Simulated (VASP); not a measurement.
# KMnSb (P4/nmm) in VASP: single point with PBEsol

Aim: the single point of KMnSb with PBEsol.

All numbers are computed with VASP 6.6.1; they aren't measurements. Logs are shortened: lines on timing, memory, paths and dates and some standing lists are left out, and cuts for length are marked.

## 1. The cell of the first run

Symmetry: P4/nmm, No. 129, tetragonal system. The conventional cell has a = 4.575 Å, b = 4.575 Å, c = 8.303 Å, α = 90.00°, β = 90.00°, γ = 90.00°. Within 4.6 Å of K (site symmetry 4mm) lie 6 Sb at 3.51 to 4.32 Å and 4 Mn at 3.64 Å and 8 K at 4.17 to 4.58 Å. Within 3.7 Å of Mn (site symmetry -4m2) lie 4 Sb at 2.73 Å and 4 Mn at 3.24 Å and 4 K at 3.64 Å. Sb (site symmetry 4mm) has 4 Mn at 2.73 Å and 4 K at 3.51 Å within 3.6 Å.

## 2. Single point, PBEsol, collinear spin, ferromagnetic start (28.97 Å³/atom)

The input, INCAR:

```
ALGO = Normal
EDIFF = 1E-6
ENCUT = 500
GGA = PS
GGA_COMPAT = False
ISIF = 2
ISMEAR = 0
ISPIN = 2
KPAR = 4
LASPH = True
LCHARG = False
LMAXMIX = 4
LORBIT = 11
LREAL = False
LWAVE = False
MAGMOM = 0 0 4.12 4.12 0 0
NBANDS = 40
NELM = 200
PREC = Accurate
SIGMA = 0.1
```

The input, KPOINTS:

```
k-points
0
Gamma
  8 8 6
```

The input, POSCAR:

```
KMnSb
1.0
    4.5753306719      0.0000000000      0.0000000000
    0.0000000000      4.5753306719      0.0000000000
    0.0000000000      0.0000000000      8.3029610096
K Mn Sb
2 2 2
Direct
    0.0000000000      0.5000000000      0.6587590440
    0.5000000000      0.0000000000      0.3412409560
    0.0000000000      0.0000000000      0.0000000000
    0.5000000000      0.5000000000      0.0000000000
    0.0000000000      0.5000000000      0.1787856800
    0.5000000000      0.0000000000      0.8212143200
```

Potentials or basis: VASP PAW PBE potentials, release 64 (K_sv, Mn_pv, Sb).

Started as:

```sh
$ cat potpaw_PBE.64/K_sv/POTCAR potpaw_PBE.64/Mn_pv/POTCAR potpaw_PBE.64/Sb/POTCAR > POTCAR
$ mpirun -np 4 vasp_std > vasp.out
```

OUTCAR:

```text
EDIFF = 1E-6
   ENCUT = 500
   GGA = PS
   ISIF = 2
   ISMEAR = 0
   ISPIN = 2
   LASPH = True
   LORBIT = 11
   LREAL = False
   NELM = 200
   PREC = Accurate

 ion  position               nearest neighbor table
   1  0.000  0.500  0.659-   6 3.51   6 3.51   6 3.51   6 3.51
   2  0.500  0.000  0.341-   5 3.51   5 3.51   5 3.51   5 3.51
   3  0.000  0.000  0.000-   5 2.73   6 2.73   5 2.73   6 2.73
   4  0.500  0.500  0.000-   5 2.73   6 2.73   6 2.73   5 2.73
   5  0.000  0.500  0.179-   3 2.73   4 2.73   3 2.73   4 2.73   2 3.51   2 3.51   2 3.51   2 3.51

   6  0.500  0.000  0.821-   3 2.73   4 2.73   4 2.73   3 2.73   1 3.51   1 3.51   1 3.51   1 3.51

  LATTYP: Found a simple tetragonal cell.
 ALAT       =     4.5753306719
 C/A-ratio  =     1.8147237009

  Lattice vectors:

 A1 = (   4.5753306719,   0.0000000000,   0.0000000000)
 A2 = (   0.0000000000,   4.5753306719,   0.0000000000)
 A3 = (   0.0000000000,   0.0000000000,   8.3029610096)

Analysis of symmetry for initial positions (statically):
=====================================================================
 Subroutine PRICEL returns:
 Original cell was already a primitive cell.

 Routine SETGRP: Setting up the symmetry group for a
 simple tetragonal supercell.

 Subroutine GETGRP returns: Found 16 space group operations
 (whereof  8 operations were pure point group operations)
 out of a pool of 16 trial point group operations.

The static configuration has the point symmetry D_2d.
 The point group associated with its full space group is D_4h.

Analysis of symmetry for dynamics (positions and initial velocities):
=====================================================================
 Subroutine PRICEL returns:
 Original cell was already a primitive cell.

 Routine SETGRP: Setting up the symmetry group for a
 simple tetragonal supercell.

 Subroutine GETGRP returns: Found 16 space group operations
 (whereof  8 operations were pure point group operations)
 out of a pool of 16 trial point group operations.

The dynamic configuration has the point symmetry D_2d.
 The point group associated with its full space group is D_4h.

Analysis of structural, dynamic, and magnetic symmetry:
=====================================================================
 Subroutine PRICEL returns:
 Original cell was already a primitive cell.

 Routine SETGRP: Setting up the symmetry group for a
 simple tetragonal supercell.

 Subroutine GETGRP returns: Found 16 space group operations
 (whereof  8 operations were pure point group operations)
 out of a pool of 16 trial point group operations.

[... 147 lines left out ...]

 number of electron      54.0000006 magnetization       8.2763766

 Free energy of the ion-electron system (eV)
  ---------------------------------------------------
  ext. energy  EPLUGINS =         0.00000000
  ---------------------------------------------------
  free energy    TOTEN  =       -31.15759328 eV

  energy without entropy =      -31.13894325  energy(sigma->0) =      -31.14826826

 E-fermi :   3.9404     XC(G=0):  -8.8813

 val. band max:        3.9241418757   @ k =   0.3750   0.0000   0.3333
 cond. band min:       3.9476137690   @ k =   0.3750   0.1250   0.0000
 fundamental gap:      0.0234718933
 Fermi energy:         3.9404068555

 spin component 1

 k-point     1 :       0.0000    0.0000    0.0000
  band No.  band energies     occupation
      1     -46.1029      1.00000
      2     -46.0988      1.00000
      3     -45.8261      1.00000
      4     -45.8261      1.00000
      5     -45.8061      1.00000
      6     -45.8061      1.00000
[... 997 lines left out ...]
     38       7.8802      0.00000
     39       8.5159      0.00000

 [... further k-points ...]

 spin component 2

 k-point     1 :       0.0000    0.0000    0.0000
  band No.  band energies     occupation
      1     -42.0943      1.00000
      2     -42.0888      1.00000
      3     -41.9786      1.00000
      4     -41.9786      1.00000
      5     -41.9541      1.00000
      6     -41.9541      1.00000
[... 997 lines left out ...]
     38       8.5600      0.00000
     39       9.1242      0.00000

 [... further k-points ...]

 [bands above 39 left out]

------------------------ aborting loop because EDIFF is reached ----------------------------------------

  FORCE on cell =-STRESS in cart. coord.  units (eV):
  Direction    XX          YY          ZZ          XY          YZ          ZX
  --------------------------------------------------------------------------------------
  -------------------------------------------------------------------------------------
  Total       -0.5504457     -0.5504457     -0.5520036      0.0000000     -0.0000000      0.0000000
  in kB       -5.0739604     -5.0739604     -5.0883213      0.0000000     -0.0000000      0.0000000
  external PRESSURE =      -5.0787474 kB  Pullay stress =       0.0000000 kB

 VOLUME and BASIS-vectors are now :
 -----------------------------------------------------------------------------
  energy-cutoff  :      500.00
  volume of cell :      173.81
      direct lattice vectors                 reciprocal lattice vectors
     4.575330672  0.000000000  0.000000000     0.218563438  0.000000000  0.000000000
     0.000000000  4.575330672  0.000000000     0.000000000  0.218563438  0.000000000
     0.000000000  0.000000000  8.302961010     0.000000000  0.000000000  0.120438961

 POSITION                                       TOTAL-FORCE (eV/Angst)
 -----------------------------------------------------------------------------------
      0.00000      2.28767      5.46965         0.000000      0.000000     -0.006357
      2.28767      0.00000      2.83331        -0.000000      0.000000      0.006357
      0.00000      0.00000      0.00000         0.000000      0.000000      0.000000
      2.28767      2.28767      0.00000         0.000000      0.000000      0.000000
      0.00000      2.28767      1.48445         0.000000      0.000000      0.008887
      2.28767      0.00000      6.81851        -0.000000      0.000000     -0.008887
 -----------------------------------------------------------------------------------
    total drift:                                0.000000      0.000000     -0.000000

  FREE ENERGIE OF THE ION-ELECTRON SYSTEM (eV)
  ---------------------------------------------------
  free  energy   TOTEN  =       -31.1575932794 eV

  energy  without entropy=      -31.1389432478  energy(sigma->0) =      -31.14826826

 total charge

# of ion       s       p       d       tot
------------------------------------------
    1        1.967   5.561   0.036   7.565
    2        1.967   5.561   0.036   7.565
    3        0.275   6.203   4.984  11.463
    4        0.275   6.203   4.984  11.463
    5        1.120   1.374   0.026   2.519
    6        1.120   1.374   0.026   2.519
--------------------------------------------------
tot          6.725  26.276  10.092  43.093

 magnetization (x)

# of ion       s       p       d       tot
------------------------------------------
    1        0.002   0.005   0.007   0.014
    2        0.002   0.005   0.007   0.014
    3        0.039   0.040   3.677   3.757
    4        0.039   0.040   3.677   3.757
    5        0.002  -0.065   0.008  -0.055
    6        0.002  -0.065   0.008  -0.055
--------------------------------------------------
tot          0.085  -0.038   7.385   7.432
```

It took 9.5 min on 4 MPI ranks of Intel Xeon Platinum 8259CL at 2.50GHz (Skylake/Cascade Lake), shared host; peak memory 0.75 GiB.

What came out:

```
Free energy                                           : -31.1576 eV
Pressure                                              : -0.5 GPa
Largest force                                         : 0.009 eV/Å
Net moment                                            : 8.28 μB per cell
Site moments                                          : K +0.01; Mn +3.76; Sb -0.06 μB
Valence electrons inside the program's atomic spheres : K 7.57; Mn 11.46; Sb 2.52
```

Forces in eV/Å, atoms in the order of the input:
```
K    0.000  0.000 -0.006
K    0.000  0.000  0.006
Mn   0.000  0.000  0.000
Mn   0.000  0.000  0.000
Sb   0.000  0.000  0.009
Sb   0.000  0.000 -0.009
```

Caveat: the PAW data sets were made with another functional, which shifts forces and pressure a little; spin-orbit coupling is left out, which moves the levels of the heavy elements; the run started ferromagnetic, and an antiferromagnetic order may lie lower in energy.
